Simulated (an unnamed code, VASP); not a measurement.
# SnS2 in two plane-wave programs, part 2 of 2

Aim: how closely do two programs agree when they are given the same cell, functional and k mesh? The cell is taken from a series of runs on this material, whose earlier steps may have relaxed, scaled, displaced or heated it; both programs get it as it stands.

VASP 6.6.1 and the unnamed code.

So far: Starting point; VASP: zone-centre phonons, LDA.

## 2. VASP: zone-centre phonons, LDA (continued)

Level of this step: LDA; plane waves and PAW (Sn_d, S) (VASP).

Numbers of over 12 decimals in the logs are rounded to 6 here.

OUTCAR, selected parts (step 2):

```text
ion  position               nearest neighbor table
   1  0.333  0.667  0.625-   3 2.56   3 2.56   3 2.56   6 2.56   6 2.56   6 2.56
   2  0.667  0.333  0.125-   4 2.56   4 2.56   4 2.56   5 2.56   5 2.56   5 2.56
   3  0.667  0.333  0.753-   1 2.56   1 2.56   1 2.56
   4  0.333  0.667  0.253-   2 2.56   2 2.56   2 2.56
   5  0.000  0.000  0.997-   2 2.56   2 2.56   2 2.56
   6  0.000  0.000  0.497-   1 2.56   1 2.56   1 2.56

  LATTYP: Found a hexagonal cell.
 ALAT       =     3.6351180368
 C/A-ratio  =     3.1448883873

 Subroutine GETGRP returns: Found 12 space group operations
 (whereof  6 operations were pure point group operations)

The static configuration has the point symmetry C_3v.
 The point group associated with its full space group is C_6v.

 Found     14 irreducible k-points:

   k-points           NKPTS =     14   k-points in BZ     NKDIM =     14   number of bands    NBANDS=     32

   dimension x,y,z NGX =    28 NGY =   28 NGZ =   84
   dimension x,y,z NGXF=    56 NGYF=   56 NGZF=  168

   ENCUT  =  500.0 eV  36.75 Ry    6.06 a.u.   6.63  6.63 20.84*2*pi/ulx,y,z

   NELECT =      52.0000    total number of electrons

 k-points in reciprocal lattice and weights: Automatic mesh
   0.00000000  0.00000000  0.00000000       0.014
   0.16666667  0.00000000  0.00000000       0.083
   0.33333333  0.00000000  0.00000000       0.083
   0.50000000  0.00000000  0.00000000       0.042
   0.16666667  0.16666667  0.00000000       0.083
   0.33333333  0.16666667  0.00000000       0.167
   0.33333333  0.33333333  0.00000000       0.028
   0.00000000  0.00000000  0.50000000       0.014
   0.16666667  0.00000000  0.50000000       0.083
[...]
0.33333333  0.16666667  0.50000000       0.167
   0.33333333  0.33333333  0.50000000       0.028

 average (electrostatic) potential at core
       1-101.2044       2-101.2044       3 -85.9612       4 -85.9612       5 -85.9652
       6 -85.9652

  Total       -0.1966790     -0.1966790     -0.1702212      0.0000000      0.0000000     -0.0000000
  in kB       -2.4086689     -2.4086689     -2.0846490      0.0000000      0.0000000     -0.0000000
  external PRESSURE =      -2.3006623 kB  Pullay stress =       0.0000000 kB

  energy-cutoff  :      500.00
  volume of cell :      130.83
      direct lattice vectors                 reciprocal lattice vectors
     3.635118037  0.000000000  0.000000000     0.275094231  0.158825728  0.000000000
    -1.817559018  3.148104566  0.000000000     0.000000000  0.317651456  0.000000000
     0.000000000  0.000000000 11.432040500     0.000000000  0.000000000  0.087473448

 POSITION                                       TOTAL-FORCE (eV/Angst)
 -----------------------------------------------------------------------------------
      0.00000      2.09874      7.14623         0.000000      0.000000     -0.000996
      1.81756      1.04937      1.43021        -0.000000     -0.000000     -0.000996
      1.81756      1.04937      8.61080        -0.000000      0.000000     -0.018244
      0.00000      2.09874      2.89477         0.000000     -0.000000     -0.018244
      0.00000      0.00000     11.39409         0.000000      0.000000      0.019240
      0.00000      0.00000      5.67807         0.000000      0.000000      0.019240
 -----------------------------------------------------------------------------------
    total drift:                               -0.000000     -0.000001      0.000095

 Eigenvectors and eigenvalues of the dynamical matrix
 ----------------------------------------------------

   1 f  =   10.545339 THz    66.258319 2PiTHz  351.754647 cm-1    43.611998 meV
             X         Y         Z           dx          dy          dz
      0.000000  2.098736  7.146233     0.000000   -0.000000   -0.414112
      1.817559  1.049368  1.430212    -0.000000    0.000000    0.414112
      1.817559  1.049368  8.610795     0.000000   -0.000000    0.413119
      0.000000  2.098736  2.894775     0.000000   -0.000000   -0.413119
      0.000000  0.000000 11.394091     0.000000   -0.000000   -0.397296
      0.000000  0.000000  5.678071    -0.000000    0.000000    0.397296

   2 f  =   10.112945 THz    63.541505 2PiTHz  337.331520 cm-1    41.823759 meV
             X         Y         Z           dx          dy          dz
      0.000000  2.098736  7.146233     0.000000    0.000000    0.418007
      1.817559  1.049368  1.430212    -0.000000    0.000000    0.418007
      1.817559  1.049368  8.610795     0.000000    0.000000   -0.428980
      0.000000  2.098736  2.894775     0.000000    0.000000   -0.428980
      0.000000  0.000000 11.394091     0.000000   -0.000000   -0.375828
      0.000000  0.000000  5.678071     0.000000   -0.000000   -0.375828

   3 f  =    9.227722 THz    57.979488 2PiTHz  307.803680 cm-1    38.162775 meV
             X         Y         Z           dx          dy          dz
      0.000000  2.098736  7.146233    -0.000000    0.000000   -0.007489
      1.817559  1.049368  1.430212    -0.000000   -0.000000    0.007489
      1.817559  1.049368  8.610795     0.000000    0.000000   -0.494002
      0.000000  2.098736  2.894775     0.000000    0.000000    0.494002
      0.000000  0.000000 11.394091     0.000000    0.000000   -0.505871
      0.000000  0.000000  5.678071     0.000000   -0.000000    0.505871

   4 f  =    9.142339 THz    57.443011 2PiTHz  304.955606 cm-1    37.809659 meV
             X         Y         Z           dx          dy          dz
      0.000000  2.098736  7.146233    -0.000000    0.000000   -0.022219
      1.817559  1.049368  1.430212     0.000000    0.000000   -0.022219
      1.817559  1.049368  8.610795    -0.000000    0.000000   -0.477859
      0.000000  2.098736  2.894775    -0.000000    0.000000   -0.477859
      0.000000  0.000000 11.394091    -0.000000   -0.000000    0.520728
      0.000000  0.000000  5.678071     0.000000   -0.000000    0.520728

   5 f  =    6.443520 THz    40.485831 2PiTHz  214.932696 cm-1    26.648246 meV
             X         Y         Z           dx          dy          dz
      0.000000  2.098736  7.146233    -0.000003    0.381462    0.000000
      1.817559  1.049368  1.430212     0.000003   -0.381462    0.000000
      1.817559  1.049368  8.610795     0.000004   -0.519747    0.000000
      0.000000  2.098736  2.894775    -0.000004    0.519747   -0.000000
      0.000000  0.000000 11.394091    -0.000002    0.290431    0.000000
      0.000000  0.000000  5.678071     0.000002   -0.290431   -0.000000

   6 f  =    6.443520 THz    40.485831 2PiTHz  214.932696 cm-1    26.648246 meV
             X         Y         Z           dx          dy          dz
      0.000000  2.098736  7.146233    -0.381462   -0.000003   -0.000000
      1.817559  1.049368  1.430212     0.381462    0.000003    0.000000
      1.817559  1.049368  8.610795     0.519747    0.000004    0.000000
      0.000000  2.098736  2.894775    -0.519747   -0.000004    0.000000
      0.000000  0.000000 11.394091    -0.290431   -0.000002   -0.000000
      0.000000  0.000000  5.678071     0.290431    0.000002   -0.000000

   7 f  =    6.189834 THz    38.891871 2PiTHz  206.470624 cm-1    25.599083 meV
             X         Y         Z           dx          dy          dz
      0.000000  2.098736  7.146233    -0.000005    0.343598    0.000000
      1.817559  1.049368  1.430212    -0.000005    0.343598   -0.000000
      1.817559  1.049368  8.610795     0.000009   -0.616316    0.000000
      0.000000  2.098736  2.894775     0.000009   -0.616316   -0.000000
      0.000000  0.000000 11.394091     0.000001   -0.045780   -0.000000
      0.000000  0.000000  5.678071     0.000001   -0.045780   -0.000000

   8 f  =    6.189834 THz    38.891871 2PiTHz  206.470624 cm-1    25.599083 meV
             X         Y         Z           dx          dy          dz
      0.000000  2.098736  7.146233     0.343598    0.000005    0.000000
      1.817559  1.049368  1.430212     0.343598    0.000005    0.000000
      1.817559  1.049368  8.610795    -0.616316   -0.000009   -0.000000
      0.000000  2.098736  2.894775    -0.616316   -0.000009    0.000000
      0.000000  0.000000 11.394091    -0.045780   -0.000001   -0.000000
      0.000000  0.000000  5.678071    -0.045780   -0.000001    0.000000

   9 f  =    6.074210 THz    38.165389 2PiTHz  202.613846 cm-1    25.120904 meV
             X         Y         Z           dx          dy          dz
      0.000000  2.098736  7.146233     0.000003    0.239073    0.000000
      1.817559  1.049368  1.430212     0.000003    0.239073    0.000000
      1.817559  1.049368  8.610795     0.000002    0.180854    0.000000
      0.000000  2.098736  2.894775     0.000002    0.180854    0.000000
      0.000000  0.000000 11.394091    -0.000008   -0.640419   -0.000000
      0.000000  0.000000  5.678071    -0.000008   -0.640419   -0.000000

  10 f  =    6.074210 THz    38.165389 2PiTHz  202.613846 cm-1    25.120904 meV
             X         Y         Z           dx          dy          dz
      0.000000  2.098736  7.146233    -0.239073    0.000003   -0.000000
      1.817559  1.049368  1.430212    -0.239073    0.000003    0.000000
      1.817559  1.049368  8.610795    -0.180854    0.000002    0.000000
      0.000000  2.098736  2.894775    -0.180854    0.000002   -0.000000
      0.000000  0.000000 11.394091     0.640419   -0.000008    0.000000
      0.000000  0.000000  5.678071     0.640419   -0.000008   -0.000000

  11 f  =    5.767099 THz    36.235753 2PiTHz  192.369725 cm-1    23.850795 meV
             X         Y         Z           dx          dy          dz
      0.000000  2.098736  7.146233     0.000000    0.104144    0.000000
      1.817559  1.049368  1.430212    -0.000000   -0.104144    0.000000
      1.817559  1.049368  8.610795     0.000000    0.397857    0.000000
      0.000000  2.098736  2.894775    -0.000000   -0.397857    0.000000
      0.000000  0.000000 11.394091     0.000000    0.575208    0.000000
      0.000000  0.000000  5.678071    -0.000000   -0.575208   -0.000000

  12 f  =    5.767099 THz    36.235753 2PiTHz  192.369725 cm-1    23.850795 meV
             X         Y         Z           dx          dy          dz
      0.000000  2.098736  7.146233     0.104144   -0.000000    0.000000
      1.817559  1.049368  1.430212    -0.104144    0.000000    0.000000
      1.817559  1.049368  8.610795     0.397857   -0.000000   -0.000000
      0.000000  2.098736  2.894775    -0.397857    0.000000   -0.000000
      0.000000  0.000000 11.394091     0.575208   -0.000000    0.000000
      0.000000  0.000000  5.678071    -0.575208    0.000000    0.000000

  13 f  =    1.399186 THz     8.791343 2PiTHz   46.671811 cm-1     5.786565 meV
             X         Y         Z           dx          dy          dz
      0.000000  2.098736  7.146233    -0.000000    0.000000    0.573110
      1.817559  1.049368  1.430212     0.000000   -0.000000   -0.573110
      1.817559  1.049368  8.610795    -0.000000    0.000000    0.292052
      0.000000  2.098736  2.894775     0.000000   -0.000000   -0.292052
      0.000000  0.000000 11.394091     0.000000   -0.000000   -0.293684
      0.000000  0.000000  5.678071    -0.000000    0.000000    0.293684
    [... 43 further lines ...]
      0.000000  0.000000 11.394091     0.151543    0.254565    0.000000
      0.000000  0.000000  5.678071     0.151543    0.254565    0.000000

 ELASTIC MODULI CONTR FROM IONIC RELAXATION (kBar)
 Direction    XX          YY          ZZ          XY          YZ          ZX
 --------------------------------------------------------------------------------
 XX        -202.7815   -185.5152   -437.5230      0.0000     -0.0000     -0.0000
 YY        -185.5152   -202.7815   -437.5230     -0.0000     -0.0000      0.0000
 ZZ        -437.5230   -437.5230   -987.1244     -0.0000     -0.0000     -0.0000
 XY           0.0000     -0.0000     -0.0000     -8.6332      0.0000     -0.0000
 YZ          -0.0000     -0.0000     -0.0000      0.0000   -273.6955     -0.0000
 ZX          -0.0000      0.0000     -0.0000     -0.0000     -0.0000   -417.0807
 --------------------------------------------------------------------------------
```

## 3. The unnamed code: zone-centre phonons, LDA

The unnamed code runs on its PAW soft_1 files.

The same cell, functional (in two slightly different forms) and mesh now go to the unnamed code.

The input, input.yaml:

```yaml
crystal:
  lattice:
    - [3.6351180368, 0.0, 0.0]
    - [-1.8175590184, 3.1481045657, 0.0]
    - [0.0, 0.0, 11.4320405004]
  atoms:
    - { symbol: Sn, position: [0.3333333333, 0.6666666667, 0.6251056142] }
    - { symbol: Sn, position: [0.6666666667, 0.3333333333, 0.1251056142] }
    - { symbol: S, position: [0.6666666667, 0.3333333333, 0.7532159397] }
    - { symbol: S, position: [0.3333333333, 0.6666666667, 0.2532159397] }
    - { symbol: S, position: [0.0, 0.0, -0.0033195539] }
    - { symbol: S, position: [0.0, 0.0, 0.4966804461] }
kpoints:
  mp_grid: { grid: [6, 6, 2] }
hamiltonian:
  xc: lda
  pseudopotentials: { kind: paw, paw: { folder: soft_1 }, xc_functional: pbe }
scf:
  occupations: { method: fixed }
output:
  eigenvalues: true
basis:
  ecutwfc: 260.0
phonons:
  method: dfpt
```

On the command line:

```bash
$ dft run input.yaml --threads 4 --pin off --max-ram 8192MiB --backend cpu --events-out ev --progress --plain --runs-dir out
```

What it wrote:

```text
Warning: basis.ecutwfc = 260 eV is below the records' recommended 420 eV, and the density's cutoff is lower with it unless basis.ecutrho_ratio is high enough to keep the records' density cutoff: compare with a run at a higher cutoff
Engine: dft, x86_64-unknown-linux-gnu
Pseudopotentials: kind: paw
Pseudopotential: Sn, paw, valence charge 14, recommended cutoff 420 eV (normal), soft_1/Sn.paw
Pseudopotential: S, paw, valence charge 6, recommended cutoff 420 eV (normal), soft_1/S.paw
Functional definition: SPW92
  exchange = slater_x
  correlation = pw_c
Crystal: 6 atoms, lattice volume = 130.825 Å³
Basis set: ecut = 260 eV, 1255 PW (Γ), exchange–correlation on 40×40×128 points (8 copies of the dense FFT grid, shifted against one another)
Bands: 32, of which v1, the nominal top of the filled ones, is band 26 counted from 1 (25 counted from 0)
Symmetry: 12 space group operations
k-points: 26 of 72 (irreducible under 2 space group operations, time reversal used)
Non-local potential: Sn, projectors of the file, l = 0: 2, l = 1: 2, l = 2: 2, l = 3: 1
Non-local potential: S, projectors of the file, l = 0: 2, l = 1: 2, l = 2: 1
PAW form: soft (Blöchl's): semilocal exchange-correlation on the pseudo side does not see the compensation charge
PAW frozen core: Sn, regenerated for the run's functional, and the local potential with it (the file was generated under x = pbe(κ = 0.804, μ = 0.219515), c = pbe(β = 0.066725))
PAW frozen core: S, regenerated for the run's functional, and the local potential with it (the file was generated under x = pbe(κ = 0.804, μ = 0.219515), c = pbe(β = 0.066725))
PAW one-centre angular grid: Sn, 590 points (default); XC on 64 Gauss nodes
PAW one-centre angular grid: S, 110 points (default); XC on 64 Gauss nodes
Initial density: superposition of atomic densities (chi_scale 0.1, normalization cell, long waves kept (reshape's long-wave potential 0.07 eV rms))
Initial wavefunctions: pseudopotential atomic-orbital guess
Functional: x = slater, c = lda
SCF iter   1: F=—  HF=-15239.428147 eV  |F-HF|=—  |Δ(HF+E_count)|=         —  Δρ=2.94e-2  dr2=1.56e0  ethr=3.10e-3  ⟨swp⟩=4.7  Hψ=3175  notcnv=0  defer=104
preconditioner: auto → Resta (q_TF=auto, 2.339 Å⁻¹)  ε∞=3.2  [insulator: Δε(μ)=0.995 eV  Ē_g=15.645 eV  n_scr=38 (ndim 8)  ℏωp=23.4 eV  f_vac=0.004  ε∞_Penn≈3.2]
SCF iter   2: F=—  HF=-15239.003005 eV  |F-HF|=—  |Δ(HF+E_count)|=   4.25e-1  Δρ=1.54e-2  dr2=3.38e-1  ethr=3.01e-3  ⟨swp⟩=2.0  Hψ=1111  notcnv=0  defer=102
SCF iter   3: F=—  HF=-15238.922265 eV  |F-HF|=—  |Δ(HF+E_count)|=   8.07e-2  Δρ=2.94e-3  dr2=1.21e-2  ethr=6.49e-4  ⟨swp⟩=2.0  Hψ=1147  notcnv=0  defer=104
SCF iter   4: F=—  HF=-15238.921902 eV  |F-HF|=—  |Δ(HF+E_count)|=   3.63e-4  Δρ=1.31e-3  dr2=5.84e-3  ethr=2.32e-5  ⟨swp⟩=3.2  Hψ=1431  notcnv=0  defer=104
SCF iter   5: F=—  HF=-15238.920380 eV  |F-HF|=—  |Δ(HF+E_count)|=   1.52e-3  Δρ=4.52e-4  dr2=5.77e-4  ethr=1.12e-5  ⟨swp⟩=2.0  Hψ=1096  notcnv=0  defer=104
SCF iter   6: F=—  HF=-15238.920209 eV  |F-HF|=—  |Δ(HF+E_count)|=   1.72e-4  Δρ=5.70e-5  dr2=7.04e-6  ethr=1.11e-6  ⟨swp⟩=2.3  Hψ=1203  notcnv=0  defer=104
SCF iter   7: F=—  HF=-15238.920212 eV  |F-HF|=—  |Δ(HF+E_count)|=   2.95e-6  Δρ=2.08e-5  dr2=9.43e-7  ethr=1.35e-8  ⟨swp⟩=2.3  Hψ=1514  notcnv=0  defer=77
SCF iter   8: F=—  HF=-15238.920210 eV  |F-HF|=—  |Δ(HF+E_count)|=   1.37e-6  Δρ=5.99e-6  dr2=8.67e-8  ethr=1.81e-9  ⟨swp⟩=2.0  Hψ=1099  notcnv=0  defer=56
SCF iter   9: F=—  HF=-15238.920210 eV  |F-HF|=—  |Δ(HF+E_count)|=   4.34e-9  Δρ=2.31e-6  dr2=1.38e-8  ethr=1.67e-10  ⟨swp⟩=2.0  Hψ=1101  notcnv=0  defer=56
SCF iter  10: F=—  HF=-15238.920210 eV  |F-HF|=—  |Δ(HF+E_count)|=   1.14e-9  Δρ=6.09e-7  dr2=1.01e-9  ethr=2.65e-11  ⟨swp⟩=2.1  Hψ=1027  notcnv=0  defer=56
SCF iter  11: F=-15238.920210 eV  HF=-15238.920210 eV  |F-HF|=5.46e-12  |Δ(HF+E_count)|=  2.91e-11  Δρ=8.48e-8  dr2=1.55e-11  ethr=1.00e-12  ⟨swp⟩=16.0  Hψ=5980  notcnv=0
SCF 1 converged in 11 iterations: F = -15238.920210 eV  dr2 = 1.55e-11
  greatest PAW one-centre occupation: 0.998 electrons in one spin orbital (limit 2), on the Sn atom at site 1 (counted from 0), in its partial waves of l = 2
DFPT response loops at Γ: preconditioner auto → Resta (q_TF=auto, 2.339 Å⁻¹)  ε∞=8.4 (no band partly filled); β = 1.00, the filter's whole step (`scf.mixing.beta` (0.50) is not read by the response loops at its default; to damp them type it under 1.00, their step now; it binds the ground state too); Broyden in place of MSR1
SCF converged after 11 iterations
Free energy (F): -15238.920210 eV
Harris-Foulkes:  -15238.920210 eV  (|F-HF|=5.46e-12)
Internal energy: -15238.920210 eV  (E = F + TS)
E sigma→0 (E₀):  -15238.920210 eV
Fermi energy:    6.991456 eV
--- Per-component energies (eV) ---
  E_band       = -225.346558
  E_kinetic    = 767.448801
  E_local      = -3352.263932  (includes V_loc(G=0)·N_el)
  E_nonlocal   = 440.340242
  E_hartree    = 1556.334655
  E_xc         = -602.178842
  E_vxc        = -493.627810  (∫ρ·V_xc dr)
  E_paw        = -10762.837956  (= ΣΔE_a)
  E_vpaw       = -699.917452  (= ΣTr[D̂ρ^β])
  E_aug_tail   = 0.004207  (compensation charges beyond the density's cutoff)
  E_ewald      = -3287.229958
  E_core_change = 1.462573  (= ΣΔE_core)
  E_smearing   = -0.000000  (= −TS)
  E_closure    = -0.000000  (closes the sum)
  Σ components = -15238.920210   (vs F -15238.920210, Δ=0.00e0)
--- Band table (eV; the first three rows and the last of 26) ---
  k-point 0: bands = [... 22 lower, 6.4312, 6.6274, 6.6274, 6.9915, 8.5734, 9.9321, 10.2692, 10.4544, ... 2 higher]
  k-point 1: bands = [... 22 lower, 6.5483, 6.5483, 6.5483, 6.5483, 9.4226, 9.4226, 10.3420, 10.3420, ... 2 higher]
  k-point 2: bands = [... 22 lower, 5.6807, 6.4580, 6.7674, 6.9489, 9.4702, 9.6810, 11.1682, 11.4507, ... 2 higher]
  k-point 25: bands = [... 22 lower, 5.5066, 5.5066, 6.4109, 6.4109, 9.0758, 9.0758, 12.1577, 12.1577, ... 2 higher]
--- Phonons (Γ-DFPT): 6 representative perturbations + reference, on 26 of 72 k-points (Σ response iterations 18) ---
  k mesh reduced under 2 symmetry operations, with k and −k counted as one. Each operation leaves every solved perturbation unchanged. A smaller set is not used because it would not reduce the number of displacements times k-points to solve
  ASR residual: 6.482e-5 → 0.000e0 eV/Å²; symmetrization residual: 7.911e-6 eV/Å²
  ASR residual per site (eV/Å²): 2.45e-6 2.45e-6 5.81e-5 5.81e-5 6.48e-5 6.48e-5
  Γ frequencies (cm⁻¹): 0.00 0.00 0.00 30.46 30.46 46.36 190.05 190.05 199.21 199.21 203.49 203.49 212.34 212.34 302.83 303.21 334.49 347.70
  non-analytic LO–TO correction: not included (Born effective charges unavailable; polar crystals: no LO–TO splitting at Γ)
```

Wall time 22 s (4 threads of Intel Xeon at 2.50GHz (Skylake/Cascade Lake), shared host); peak memory 0.53 GiB.

The column dr2 measures how far the density is from self-consistency, as an energy; F and HF (Harris–Foulkes) agree once it is small.

## 4. Comparison

Known differences besides the potentials themselves: fixed occupations in the unnamed code, narrow Gaussian smearing in VASP; the cutoff is 260 eV in the unnamed code and 500 eV in VASP; VASP's log shows a relativistic correction to its local exchange, the unnamed code's none; the unnamed code's log warns that its cutoff lies below the recommended one. Total energies have different zeros and are not compared.

The two programs side by side:

| quantity | unnamed code | VASP | difference |
| --- | --- | --- | --- |
| optical mode 1 to 2 (cm⁻¹) | 30.5 | 30.2 | +0.3 |
| optical mode 3 (cm⁻¹) | 46.4 | 46.7 | -0.3 |
| optical mode 4 to 5 (cm⁻¹) | 190.1 | 192.4 | -1.21 % |
| optical mode 6 to 7 (cm⁻¹) | 199.2 | 202.6 | -1.68 % |
| optical mode 8 to 9 (cm⁻¹) | 203.5 | 206.5 | -1.44 % |
| optical mode 10 to 11 (cm⁻¹) | 212.3 | 214.9 | -1.21 % |
| optical mode 12 (cm⁻¹) | 302.8 | 305.0 | -0.70 % |
| optical mode 13 (cm⁻¹) | 303.2 | 307.8 | -1.49 % |
| optical mode 14 (cm⁻¹) | 334.5 | 337.3 | -0.84 % |
| optical mode 15 (cm⁻¹) | 347.7 | 351.8 | -1.15 % |

Modes are paired by rising frequency, not by their patterns, so a pair may set unlike modes beside each other; they are those without the splitting of longitudinal modes.

## 5. Summary of results

```yaml
r_m_s_difference_of_the_optical_zone_centre_modes_each_program_s_sorted_by_frequency_zone_centre_phonons_lda: 2.8 cm⁻¹
difference_in_optical_mode_6_to_7_zone_centre_phonons_lda: -1.7 %
```

**Reading.** The r.m.s. difference of the optical zone-centre modes, each program's sorted by frequency is 2.8 cm⁻¹ (zone-centre phonons, LDA). Among the rows given in per cent, the largest difference of the zone-centre phonons, LDA pair is in optical mode 6 to 7, -1.7 %. How closely two codes agree says nothing of how well the functional describes the real material.

[Lines on the potential files, build, host, timing and source positions are cut from VASP's logs without a mark.]

[Logs are printed without paths, hosts, clocks, repeated set-up lines and the standing remarks that a program may print on its own settings, such as how far it seeks lower states.]

[Hosts, paths, dates, database ids (printed as entryN), source tags and the programs' standing remarks are cut or masked in the printed files.]

[VASP runs that did not converge can be left out without a line of their own.]
